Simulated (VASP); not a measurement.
# TiBe7O8 (P3m1) in VASP: a series of runs, part 2 of 2

VASP 6.6.1. The steps go on from the part before.

**3. Single point, PBEsol+U, collinear spin, typed start**

INCAR

```
  PREC = Accurate
  ENCUT = 520
  EDIFF = 1E-6
  ISMEAR = 0
  SIGMA = 0.05
  LREAL = Auto
  LASPH = T
  NELM = 150
  ALGO = Normal
  ISIF = 2
  LWAVE = F
  LCHARG = T
  ISPIN = 2
  MAGMOM = 2 0 0 0 0 0 0 0 0 0 0 0 0 0 0 0
  LORBIT = 11
  LMAXMIX = 4
  LDAU = T
  LDAUTYPE = 2
  LDAUL = 2 -1 -1
  LDAUU = 3 0 0
  LDAUJ = 0 0 0
  LDAUPRINT = 1
  GGA = PS
  LELF = T
  LVHAR = T
  NBANDS = 55
```

KPOINTS

```
regular mesh
0
Gamma
  4 4 4
```

POSCAR

```
TiBe7O8
1.0
    5.3966032000      0.0000000000      0.0000000000
   -2.6983016000      4.6735954000      0.0000000000
    0.0000000000      0.0000000000      4.3776000000
Ti Be O
1 7 8
Direct
    0.1666666667      0.3333333333      0.0250078772
    0.1708964507      0.8354482253      0.9909409859
    0.6645517747      0.3291035493      0.9909409859
    0.6645517747      0.8354482253      0.9909409859
    0.3397240829      0.1602759171      0.5051566331
    0.3397240829      0.6794481658      0.5051566331
    0.8205518342      0.1602759171      0.5051566331
    0.8333333333      0.6666666667      0.4914454792
    0.1666666667      0.3333333333      0.4762251074
    0.1636412869      0.8318206435      0.3646772222
    0.6681793565      0.3363587131      0.3646772222
    0.6681793565      0.8318206435      0.3646772222
    0.3565142533      0.1434857467      0.8607297056
    0.3565142533      0.7130285066      0.8607297056
    0.7869714934      0.1434857467      0.8607297056
    0.8333333333      0.6666666667      0.8676078961
```

Potentials or basis: VASP PAW PBE potentials, release 64 (Ti_sv, Be, O).

Started as:

```bash
cat potpaw_PBE.64/Ti_sv/POTCAR potpaw_PBE.64/Be/POTCAR potpaw_PBE.64/O/POTCAR > POTCAR
mpirun -np 1 vasp_std > vasp.out
```

OUTCAR:

```text
PREC = Accurate
   ENCUT = 520
   EDIFF = 1E-6
   ISMEAR = 0
   LREAL = Auto
   LASPH = T
   NELM = 150
   ISIF = 2
   ISPIN = 2
   LORBIT = 11
   GGA = PS

 ion  position               nearest neighbor table
   1  0.167  0.333  0.025-  14 1.91  13 1.91  15 1.91   9 1.98   9 2.40   6 2.65   5 2.65   7 2.65

   2  0.171  0.835  0.991-  13 1.56  14 1.56  10 1.64  16 1.67
   3  0.665  0.329  0.991-  15 1.56  13 1.56  11 1.64  16 1.67
   4  0.665  0.835  0.991-  15 1.56  14 1.56  12 1.64  16 1.67
   5  0.340  0.160  0.505-  13 1.56   9 1.62  10 1.65  11 1.65   1 2.65
   6  0.340  0.679  0.505-  14 1.56   9 1.62  12 1.65  10 1.65   1 2.65
   7  0.821  0.160  0.505-  15 1.56   9 1.62  12 1.65  11 1.65   1 2.65
   8  0.833  0.667  0.491-  11 1.64  12 1.64  10 1.64  16 1.65
   9  0.167  0.333  0.476-   6 1.62   5 1.62   7 1.62   1 1.98   1 2.40
  10  0.164  0.832  0.365-   2 1.64   8 1.64   5 1.65   6 1.65
  11  0.668  0.336  0.365-   3 1.64   8 1.64   5 1.65   7 1.65
  12  0.668  0.832  0.365-   4 1.64   8 1.64   7 1.65   6 1.65
  13  0.357  0.143  0.861-   2 1.56   3 1.56   5 1.56   1 1.91
  14  0.357  0.713  0.861-   2 1.56   4 1.56   6 1.56   1 1.91
  15  0.787  0.143  0.861-   4 1.56   3 1.56   7 1.56   1 1.91
  16  0.833  0.667  0.868-   8 1.65   3 1.67   4 1.67   2 1.67

  LATTYP: Found a hexagonal cell.
 ALAT       =     5.3966032000
 C/A-ratio  =     0.8111769270

  Lattice vectors:

 A1 = (   5.3966032000,   0.0000000000,   0.0000000000)
 A2 = (  -2.6983016000,   4.6735954000,   0.0000000000)
 A3 = (   0.0000000000,   0.0000000000,   4.3776000000)

Analysis of symmetry for initial positions (statically):
=====================================================================
 Subroutine PRICEL returns:
 Original cell was already a primitive cell.

 Routine SETGRP: Setting up the symmetry group for a
 hexagonal supercell.

 Subroutine GETGRP returns: Found  6 space group operations
 (whereof  2 operations were pure point group operations)
 out of a pool of 24 trial point group operations.
[... 917 lines left out ...]
     49      16.7141      0.00000
 Fermi energy:         9.8392928973

 spin component 2

 k-point     1 :       0.0000    0.0000    0.0000
  band No.  band energies     occupation
      1     -45.8507      1.00000
      2     -22.6068      1.00000
      3     -22.5568      1.00000
      4     -22.5568      1.00000
      5     -14.2587      1.00000
      6     -12.5038      1.00000
[... 665 lines left out ...]
     48      16.5063      0.00000
     49      17.0955      0.00000
 [bands above 49 left out]

------------------------ aborting loop because EDIFF is reached ----------------------------------------

  FORCE on cell =-STRESS in cart. coord.  units (eV):
  Direction    XX          YY          ZZ          XY          YZ          ZX
  --------------------------------------------------------------------------------------
  -------------------------------------------------------------------------------------
  Total       19.9140682     19.9140676     17.3410025      0.0000000      0.0000000      0.0000000
  in kB      288.9767466    288.9767385    251.6385125      0.0000000      0.0000000      0.0000000
  external PRESSURE =     276.5306658 kB  Pullay stress =       0.0000000 kB

 VOLUME and BASIS-vectors are now :
 -----------------------------------------------------------------------------
  energy-cutoff  :      520.00
  volume of cell :      110.41
      direct lattice vectors                 reciprocal lattice vectors
     5.396603200  0.000000000  0.000000000     0.185301747  0.106984015  0.000000000
    -2.698301600  4.673595400  0.000000000     0.000000000  0.213968030  0.000000000
     0.000000000  0.000000000  4.377600000     0.000000000  0.000000000  0.228435673

 POSITION                                       TOTAL-FORCE (eV/Angst)
 -----------------------------------------------------------------------------------
      0.00000      1.55787      0.10947        -0.000000     -0.000000      0.129214
     -1.33203      3.90455      4.33794        -0.035823     -0.020682      0.036810
      2.69830      1.53810      4.33794        -0.000000      0.041365      0.036810
      1.33203      3.90455      4.33794         0.035823     -0.020682      0.036810
      1.40088      0.74906      2.21137         0.001310     -0.000756     -0.044229
      0.00000      3.17547      2.21137        -0.000000      0.001513     -0.044229
[... 8 lines left out ...]
      3.85981      0.67059      3.76793        -0.152221     -0.087885     -0.091099
      2.69830      3.11573      3.79804        -0.000000      0.000000     -0.010635
 -----------------------------------------------------------------------------------
    total drift:                                0.000002     -0.000002      0.009190

  FREE ENERGIE OF THE ION-ELECTRON SYSTEM (eV)
  ---------------------------------------------------
  free  energy   TOTEN  =      -115.9307410868 eV

  energy  without entropy=     -115.9307410868  energy(sigma->0) =     -115.93074109

 total charge

# of ion       s       p       d       tot
------------------------------------------
    1        2.196   6.191   2.354  10.740
    2        0.480   0.969   0.000   1.449
    3        0.480   0.969   0.000   1.449
    4        0.480   0.969   0.000   1.449
    5        0.460   0.910   0.000   1.370
    6        0.460   0.910   0.000   1.370
[... 8 lines left out ...]
   15        1.553   3.729   0.000   5.282
   16        1.537   3.632   0.000   5.169
--------------------------------------------------
tot         17.818  42.110   2.354  62.282

 magnetization (x)

# of ion       s       p       d       tot
------------------------------------------
    1        0.011   0.011   1.596   1.618
    2        0.001   0.006   0.000   0.007
    3        0.001   0.006   0.000   0.007
    4        0.001   0.006   0.000   0.007
    5        0.002   0.007   0.000   0.009
    6        0.002   0.007   0.000   0.009
[... 8 lines left out ...]
   15       -0.000   0.009   0.000   0.008
   16        0.000   0.001   0.000   0.002
--------------------------------------------------
tot          0.022   0.097   1.596   1.716
```

stdout:

```text
POSCAR found type information on POSCAR TiBeO
 POSCAR found :  3 types and      16 ions
 scaLAPACK will be used
 -----------------------------------------------------------------------------
|                                                                             |
|                                                                             |
|     You enforced a specific xc type in the INCAR file but a different       |
|     I HOPE YOU KNOW WHAT YOU ARE DOING!                                     |
|                                                                             |
 -----------------------------------------------------------------------------

 LDA part: xc-table for (Slater+PW92), standard interpolation
 POSCAR, INCAR and KPOINTS ok, starting setup
 FFT: planning ... GRIDC
 FFT: planning ... GRID_SOFT
 FFT: planning ... GRID
 WAVECAR not read
 entering main loop
```

Wall time 3.2 min (1 thread of AMD EPYC 9R45 (Zen 5), shared host); peak memory 0.3 GiB.

Results:

| Quantity | Value |
| --- | --- |
| Free energy | -115.9307 eV |
| Pressure | 27.7 GPa |
| Largest force | 0.198 eV/Å |
| Band gap on the k mesh | 1.49 eV, indirect (least direct gap 1.81 eV) |
| Net moment | 2.00 μB per cell |
| Site moments | Ti +1.62; Be +0.01, +0.00; O +0.01, +0.00 μB |
| Valence electrons inside the program's atomic spheres | Ti 10.74; Be 1.45, 1.37, 1.30; O 5.21, 5.19, 5.28, 5.17 |

Forces in eV/Å, atoms in the order of the input:
```
Ti   0.000  0.000  0.129
Be  -0.036 -0.021  0.037
Be   0.000  0.041  0.037
Be   0.036 -0.021  0.037
Be   0.001 -0.001 -0.044
Be   0.000  0.002 -0.044
Be  -0.001 -0.001 -0.044
Be   0.000  0.000 -0.019
O    0.000  0.000  0.176
O    0.007  0.004  0.007
O    0.000 -0.009  0.007
O   -0.007  0.004  0.007
O    0.152 -0.088 -0.091
O    0.000  0.176 -0.091
O   -0.152 -0.088 -0.091
O    0.000  0.000 -0.011
```

Stress tensor (GPa, compression positive):
```
28.90  0.00  0.00
 0.00 28.90  0.00
 0.00  0.00 25.16
```

Levels at points of the mesh, in eV from the valence-band top:
Spin up:
| k point | band 35 | band 36 | band 37 | band 38 | band 39 | band 40 | band 41 | band 42 |
| --- | --- | --- | --- | --- | --- | --- | --- | --- |
| (0.00, 0.00, 0.00) | -5.10 | -5.10 | -0.38 | -0.38 | 1.49 | 2.27 | 2.27 | 2.92 |
| (0.50, 0.00, 0.00) | -5.09 | -5.07 | -0.40 | -0.03 | 1.99 | 2.23 | 2.65 | 3.74 |
| (0.00, 0.00, 0.50) | -5.10 | -5.10 | -0.32 | -0.32 | 1.97 | 1.97 | 2.01 | 3.62 |
| (0.50, 0.00, 0.50) | -4.95 | -4.92 | -0.21 | 0.00 | 1.81 | 2.31 | 2.63 | 4.51 |
Spin down:
| k point | band 32 | band 33 | band 34 | band 35 | band 36 | band 37 | band 38 | band 39 | band 40 | band 41 |
| --- | --- | --- | --- | --- | --- | --- | --- | --- | --- | --- |
| (0.00, 0.00, 0.00) | -5.65 | -5.65 | -5.21 | -5.01 | -5.01 | 1.83 | 2.69 | 2.69 | 2.96 | 2.96 |
| (0.50, 0.00, 0.00) | -5.94 | -5.74 | -5.72 | -4.97 | -4.93 | 2.54 | 2.74 | 2.82 | 3.42 | 3.54 |
| (0.00, 0.00, 0.50) | -6.30 | -5.94 | -5.94 | -4.99 | -4.99 | 2.38 | 2.38 | 2.50 | 3.03 | 3.03 |
| (0.50, 0.00, 0.50) | -6.54 | -6.47 | -6.06 | -4.86 | -4.82 | 2.37 | 2.88 | 3.06 | 3.24 | 3.60 |

Eigenvalues of the final occupation matrices:
| site | spin | trace | eigenvalues |
| --- | --- | --- | --- |
| site 1 d | 1 | 2.00 | 0.11 0.13 0.13 0.81 0.81 |
| site 1 d | 2 | 0.39 | 0.03 0.03 0.10 0.12 0.12 |

Caveat: the PAW data sets were made with another functional, which shifts forces and pressure a little. The state reached can hang on the start; a lower one may exist.
